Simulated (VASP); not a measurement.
# Lattice of SrIr2 across functionals and dispersion corrections

Wanted: equilibrium cells of SrIr2 at many levels, with their cost. The levels: LDA, PBEsol, r2SCAN, r2SCAN + rVV10, rev-vdW-DF2, BLYP + D3(BJ) and AM05. The start is a computed cell from the Materials Project.

Main program and level: VASP 6.6.1; LDA; plane waves and PAW (Sr_sv, Ir), in the first sound run; inputs show where later runs differ.

### 1. The structure

Before any relaxation, the start is as follows. It takes space group Fd-3m (No. 227, cubic). Conventional cell: a = 7.711 Å, b = 7.711 Å, c = 7.711 Å, α = 90.00°, β = 90.00°, γ = 90.00°. Nearest to Sr lie 12 Ir at 3.20 Å and 4 Sr at 3.34 Å. Ir has 6 Ir at 2.73 Å and 6 Sr at 3.20 Å nearest. Farther neighbours are not listed.

### 2. Relaxation with LDA

The start need not lie at this functional's minimum. ISIF = 3 frees volume, shape and positions, and EDIFFG sets the threshold on forces and stress at which the search stops. LDA, the lowest rung, knows the local density alone.

INCAR

```
SYSTEM = SrIr2
PREC = Accurate
ENCUT = 520
EDIFF = 1E-06
NELM = 100
ISMEAR = -1
SIGMA = 0.05
LREAL = .FALSE.
ALGO = Normal
GGA = CA
NBANDS = 34
LASPH = .TRUE.
LORBIT = 11
LWAVE = .FALSE.
LCHARG = .FALSE.
KPAR = 4
IBRION = 2
NSW = 60
ISIF = 3
EDIFFG = -0.01
```

POSCAR

```
SrIr2
1.0
    0.0000000000      3.8555160189      3.8555160189
    3.8555160189      0.0000000000      3.8555160189
    3.8555160189      3.8555160189      0.0000000000
Sr Ir
2 4
Direct
    0.2500000000      0.2500000000      0.2500000000
    0.0000000000      0.0000000000      0.0000000000
    0.6250000000      0.1250000000      0.6250000000
    0.6250000000      0.6250000000      0.1250000000
    0.1250000000      0.6250000000      0.6250000000
    0.6250000000      0.6250000000      0.6250000000
```

KPOINTS

```
Automatic mesh
0
Gamma
5 5 5
0 0 0
```

Potentials, in the order of the species: Sr_sv and Ir (PBE family, release 64).

On the command line:

```console
> mpirun -np 4 vasp_std
```

The program printed:

```text
[banner, memory and clock lines left out]
running    4 mpi-ranks, on    1 nodes
 distrk:  each k-point on    1 cores,    4 groups
 distr:  one band on    1 cores,    1 groups

 POSCAR found type information on POSCAR SrIr
 POSCAR found :  2 types and       6 ions
|                                                                             |
|               ----> ADVICE to this user running VASP <----                  |
|                                                                             |
|     You enforced a specific xc type in the INCAR file but a different       |
|     [... a line on the potential file left out ...]
|     I HOPE YOU KNOW WHAT YOU ARE DOING!                                     |
|                                                                             |

 LDA part: xc-table for (Slater(with rela. corr.)+CA(PZ))
 , standard interpolation
 POSCAR, INCAR and KPOINTS ok, starting setup
 FFT: planning ... GRIDC
 FFT: planning ... GRID_SOFT
 FFT: planning ... GRID
 WAVECAR not read
 entering main loop
       N       E                     dE             d eps       ncg     rms          rms(c)
DAV:   1     0.561724845452E+03    0.56172E+03   -0.25891E+04   680   0.162E+03
DAV:   2     0.387242492617E+01   -0.55785E+03   -0.54471E+03   680   0.477E+02
DAV:   3    -0.475870529825E+02   -0.51459E+02   -0.49843E+02   994   0.125E+02
DAV:   4    -0.514891762223E+02   -0.39021E+01   -0.38761E+01  1160   0.305E+01
DAV:   5    -0.515683439028E+02   -0.79168E-01   -0.78989E-01   952   0.374E+00    0.622E+01
DAV:   6    -0.474736355724E+02    0.40947E+01   -0.35709E+01  1080   0.342E+01    0.116E+01
DAV:   7    -0.470553939787E+02    0.41824E+00   -0.34025E+00   982   0.110E+01    0.117E+01
DAV:   8    -0.469612423449E+02    0.94152E-01   -0.38518E-01   924   0.294E+00    0.360E+00
DAV:   9    -0.469493737492E+02    0.11869E-01   -0.81462E-02  1016   0.189E+00    0.118E+00
DAV:  10    -0.469482920188E+02    0.10817E-02   -0.92180E-03   902   0.478E-01    0.193E-01
DAV:  11    -0.469483372570E+02   -0.45238E-04   -0.58520E-04  1118   0.142E-01    0.106E-01
DAV:  12    -0.469483266847E+02    0.10572E-04   -0.11744E-04   960   0.580E-02    0.219E-02
DAV:  13    -0.469483262666E+02    0.41812E-06   -0.55099E-06   802   0.154E-02
   1 F= -.46948326E+02 E0= -.46919266E+02  d E =-.469483E+02
 curvature:   0.00 expect dE= 0.000E+00 dE for cont linesearch  0.000E+00
 trial: gam= 0.00000 g(F)=  0.388E-50 g(S)=  0.530E+00 ort = 0.000E+00 (trialstep = 0.100E+01)
 search vector abs. value=  0.530E+00
 bond charge predicted
       N       E                     dE             d eps       ncg     rms          rms(c)
DAV:   1    -0.522485344477E+02   -0.53002E+01   -0.15313E+02   762   0.107E+02    0.342E+01
DAV:   2    -0.472085864727E+02    0.50399E+01   -0.23159E+01   824   0.343E+01    0.513E+00
DAV:   3    -0.467511644073E+02    0.45742E+00   -0.13743E+00   952   0.666E+00    0.233E+00
DAV:   4    -0.466382757174E+02    0.11289E+00   -0.68729E-01  1034   0.375E+00    0.420E+00
DAV:   5    -0.466503806510E+02   -0.12105E-01   -0.85379E-02   952   0.109E+00    0.320E+00
DAV:   6    -0.466702920066E+02   -0.19911E-01   -0.24803E-02   948   0.852E-01    0.142E+00
DAV:   7    -0.466761169478E+02   -0.58249E-02   -0.23078E-02  1248   0.575E-01    0.707E-01
DAV:   8    -0.466763287378E+02   -0.21179E-03   -0.28877E-03  1194   0.235E-01    0.475E-01
DAV:   9    -0.466763466863E+02   -0.17949E-04   -0.20663E-04   874   0.555E-02    0.116E-01
DAV:  10    -0.466763458324E+02    0.85393E-06   -0.11167E-05  1024   0.219E-02    0.104E-01
DAV:  11    -0.466763416513E+02    0.41810E-05   -0.83829E-06   976   0.179E-02    0.305E-02
DAV:  12    -0.466763414382E+02    0.21314E-06   -0.98245E-07   448   0.492E-03
   2 F= -.46676341E+02 E0= -.46650810E+02  d E =0.271985E+00
[...]
3 F= -.47044801E+02 E0= -.47017075E+02  d E =-.964747E-01
 curvature:  -0.16 expect dE=-0.504E-04 dE for cont linesearch -0.504E-04
 ZBRENT: interpolating
 opt :   0.3541  next Energy=   -47.044849 (dE=-0.965E-01)
 bond charge predicted
       N       E                     dE             d eps       ncg     rms          rms(c)
DAV:   1    -0.470451478056E+02   -0.34641E-03   -0.79519E-03   750   0.772E-01    0.177E-01
DAV:   2    -0.470448856386E+02    0.26217E-03   -0.13184E-03   970   0.258E-01    0.389E-02
DAV:   3    -0.470448593557E+02    0.26283E-04   -0.69357E-05   974   0.467E-02    0.245E-02
DAV:   4    -0.470448533670E+02    0.59887E-05   -0.34172E-05  1096   0.239E-02    0.365E-02
DAV:   5    -0.470448541110E+02   -0.74395E-06   -0.28954E-06   738   0.730E-03
   4 F= -.47044854E+02 E0= -.47017154E+02  d E =-.965278E-01
 curvature:  -0.15 expect dE=-0.341E-05 dE for cont linesearch -0.341E-05
 trial: gam=-0.00655 g(F)=  0.129E-51 g(S)=  0.230E-04 ort = 0.349E-02 (trialstep = 0.871E+00)
 search vector abs. value=  0.110E-08
 reached required accuracy - stopping structural energy minimisation
```

Wall time 93 s (4 MPI ranks of Intel Xeon Platinum 8488C (Sapphire Rapids), shared host); peak memory 0.94 GiB; 5.4 min of CPU time.

The logs omit lines about the potential files and the build; timing stands in the text.

OUTCAR, selected parts (step 2):

```text
ion  position               nearest neighbor table
   1  0.250  0.250  0.250-   3 3.20   4 3.20   5 3.20   3 3.20   5 3.20   6 3.20   4 3.20   5 3.20
                             6 3.20   3 3.20   4 3.20   6 3.20   2 3.34   2 3.34   2 3.34   2 3.34
   2  0.000  0.000  0.000-   3 3.20   4 3.20   6 3.20   4 3.20   5 3.20   6 3.20   3 3.20   5 3.20
                             6 3.20   3 3.20   4 3.20   5 3.20   1 3.34   1 3.34   1 3.34   1 3.34
   3  0.625  0.125  0.625-   6 2.73   4 2.73   4 2.73   5 2.73   6 2.73   5 2.73   1 3.20   1 3.20
                             2 3.20   1 3.20   2 3.20   2 3.20
   4  0.625  0.625  0.125-   6 2.73   3 2.73   5 2.73   6 2.73   3 2.73   5 2.73   1 3.20   2 3.20
                             2 3.20   1 3.20   2 3.20   1 3.20
   5  0.125  0.625  0.625-   6 2.73   4 2.73   3 2.73   3 2.73   4 2.73   6 2.73   1 3.20   2 3.20
                             1 3.20   2 3.20   1 3.20   2 3.20
   6  0.625  0.625  0.625-   3 2.73   4 2.73   5 2.73   4 2.73   3 2.73   5 2.73   2 3.20   1 3.20
                             2 3.20   1 3.20   2 3.20   1 3.20

  LATTYP: Found a face centered cubic cell.
 ALAT       =     7.7110320378

 Subroutine GETGRP returns: Found 48 space group operations
 (whereof 24 operations were pure point group operations)

The static configuration has the point symmetry T_d .
 The point group associated with its full space group is O_h .

 Found     10 irreducible k-points:

   k-points           NKPTS =     10   k-points in BZ     NKDIM =     10   number of bands    NBANDS=     34

   dimension x,y,z NGX =    42 NGY =   42 NGZ =   42
   dimension x,y,z NGXF=    84 NGYF=   84 NGZF=   84

   ENCUT  =  520.0 eV  38.22 Ry    6.18 a.u.  10.14 10.14 10.14*2*pi/ulx,y,z

   NELECT =      56.0000    total number of electrons

 k-points in reciprocal lattice and weights: Automatic mesh
   0.00000000  0.00000000  0.00000000       0.008
   0.20000000  0.00000000  0.00000000       0.064
   0.40000000  0.00000000  0.00000000       0.064
   0.20000000  0.20000000  0.00000000       0.048
   0.40000000  0.20000000  0.00000000       0.192
  -0.40000000  0.20000000  0.00000000       0.192
  -0.20000000  0.20000000  0.00000000       0.096
   0.40000000  0.40000000  0.00000000       0.048
  -0.40000000  0.40000000  0.00000000       0.096
  -0.40000000  0.40000000  0.20000000       0.192

 average (electrostatic) potential at core
       1 -33.0987       2 -33.0987       3 -51.4089       4 -51.4089       5 -51.4089
       6 -51.4089

 E-fermi :   6.1200

 k-point     1 :       0.0000    0.0000    0.0000
  band No.  band energies     occupation
    ...
     22       5.8462      1.99167
     23       5.8462      1.99167
     24       5.8462      1.99167
     25       5.9218      1.96275
     26       5.9218      1.96275
     27       6.9011      0.00000
     28       6.9011      0.00000
     29       7.4605      0.00000
     30       7.5402      0.00000
     31       7.5402      0.00000
    ...

 k-point     2 :       0.2000    0.0000    0.0000
  band No.  band energies     occupation
    ...
     23       5.3344      2.00000
     24       5.8065      1.99622
     25       5.8642      1.98806
     26       5.8642      1.98806
     27       5.9412      1.94554
     28       6.5582      0.00031
     29       6.5582      0.00031
     30       7.5370      0.00000
     31       7.8907      0.00000
     32       7.8907      0.00000
    ...

 k-point     3 :       0.4000    0.0000    0.0000
  band No.  band energies     occupation
    ...
     25       5.7232      1.99928
     26       5.7232      1.99928
     27       5.7438      1.99892
     28       6.1510      0.69976
     29       6.1510      0.69976
     30       7.9589      0.00000
     31       8.5037      0.00000
     32       8.6606      0.00000
     33       8.6606      0.00000
     34       9.6746      0.00000

  Total       -0.0308710     -0.0308710     -0.0308710     -0.0000000     -0.0000000      0.0000000
  in kB       -0.4492416     -0.4492416     -0.4492416     -0.0000000     -0.0000000      0.0000000
  external PRESSURE =      -0.4492416 kB  Pullay stress =       0.0000000 kB

  energy-cutoff  :      520.00
  volume of cell :      110.10
      direct lattice vectors                 reciprocal lattice vectors
     0.000000000  3.804087375  3.804087375    -0.131437570  0.131437570  0.131437570
     3.804087375 -0.000000000  3.804087375     0.131437570 -0.131437570  0.131437570
     3.804087375  3.804087375 -0.000000000     0.131437570  0.131437570 -0.131437570

 POSITION                                       TOTAL-FORCE (eV/Angst)
 -----------------------------------------------------------------------------------
      1.90204      1.90204      1.90204        -0.000000     -0.000000     -0.000000
      0.00000      0.00000      0.00000         0.000000      0.000000      0.000000
      2.85307      4.75511      2.85307        -0.000000     -0.000000      0.000000
      2.85307      2.85307      4.75511        -0.000000     -0.000000      0.000000
      4.75511      2.85307      2.85307        -0.000000     -0.000000      0.000000
      4.75511      4.75511      4.75511        -0.000000     -0.000000      0.000000
 -----------------------------------------------------------------------------------
    total drift:                                0.000000      0.000000      0.000000

  FREE ENERGIE OF THE ION-ELECTRON SYSTEM (eV)
  ---------------------------------------------------
  free  energy   TOTEN  =       -47.0448541110 eV

  energy  without entropy=      -46.9894536441  energy(sigma->0) =      -47.01715388

 reached required accuracy - stopping structural energy minimisation

 total charge
# of ion       s       p       d       tot
------------------------------------------
    1        2.040   5.750   0.366   8.155
    2        2.040   5.750   0.366   8.155
    3        0.742   0.509   7.061   8.311
    4        0.742   0.509   7.061   8.311
    5        0.742   0.509   7.061   8.311
    6        0.742   0.509   7.061   8.311
--------------------------------------------------
tot          7.046  13.536  28.975  49.556

[... 3 further parts left out ...]
```

The k-mesh is coarse for a metal. The PAW data sets were made with PBE, though LDA sets exist; this is a small mismatch. The run keeps the 48 symmetry operations of its start, so it cannot find a distortion of lower symmetry.

Relaxation path:

```csv
step,energy less that of the first step (eV),largest force (eV/Å),pressure (GPa),volume (Å³)
1,0.0000,0.0000,-6.55,114.62
2,0.2720,0.0000,15.99,102.15
3,-0.0965,0.0000,-0.17,110.19
4,-0.0965,0.0000,-0.04,110.10
```

```csv
"conventional cell, symmetrised",before,after,change
a (Å),7.711,7.608,-1.3 %
b (Å),7.711,7.608,-1.3 %
c (Å),7.711,7.608,-1.3 %
volume (Å³/atom),19.10,18.35,-3.9 %
```

The relaxed structure:

```xyz
6
Lattice="0.0000 3.8041 3.8041 3.8041 0.0000 3.8041 3.8041 3.8041 0.0000" Properties=species:S:1:pos:R:3 pbc="T T T"
Sr    1.9020    1.9020    1.9020
Sr    0.0000    0.0000    0.0000
Ir    2.8531    4.7551    2.8531
Ir    2.8531    2.8531    4.7551
Ir    4.7551    2.8531    2.8531
Ir    4.7551    4.7551    4.7551
```

Numbers from this step:

- electrons: 56
- bands: 34
- irreducible k-points: 10
- symmetry operations: 48
- free energy (TOTEN): -47.04 eV
- energy at zero smearing: -47.02 eV
- Fermi energy: 6.12 eV
- pressure: -0.04492 GPa
- metallic: yes
- SCF cycles over all ionic steps: 40

It ends with forces that vanish by symmetry and a pressure of -0.04 GPa. The conventional cell has a = 7.608 Å.

[end of part 1 of 3]

[Lines on the potential files, build, host, timing and source positions are cut from VASP's logs without a mark.]

[Logs are printed without paths, hosts, clocks, repeated set-up lines and the standing remarks that a program may print on its own settings, such as how far it seeks lower states.]

[Hosts, paths, dates, database ids (printed as entryN), source tags and the programs' standing remarks are cut or masked in the printed files.]

[A measured line is paired with the nearest computed mode of its activity, which favours agreement.]

[In band tables of VASP the shares of atoms and orbitals are scaled to a sum of 1 inside the atoms' spheres.]
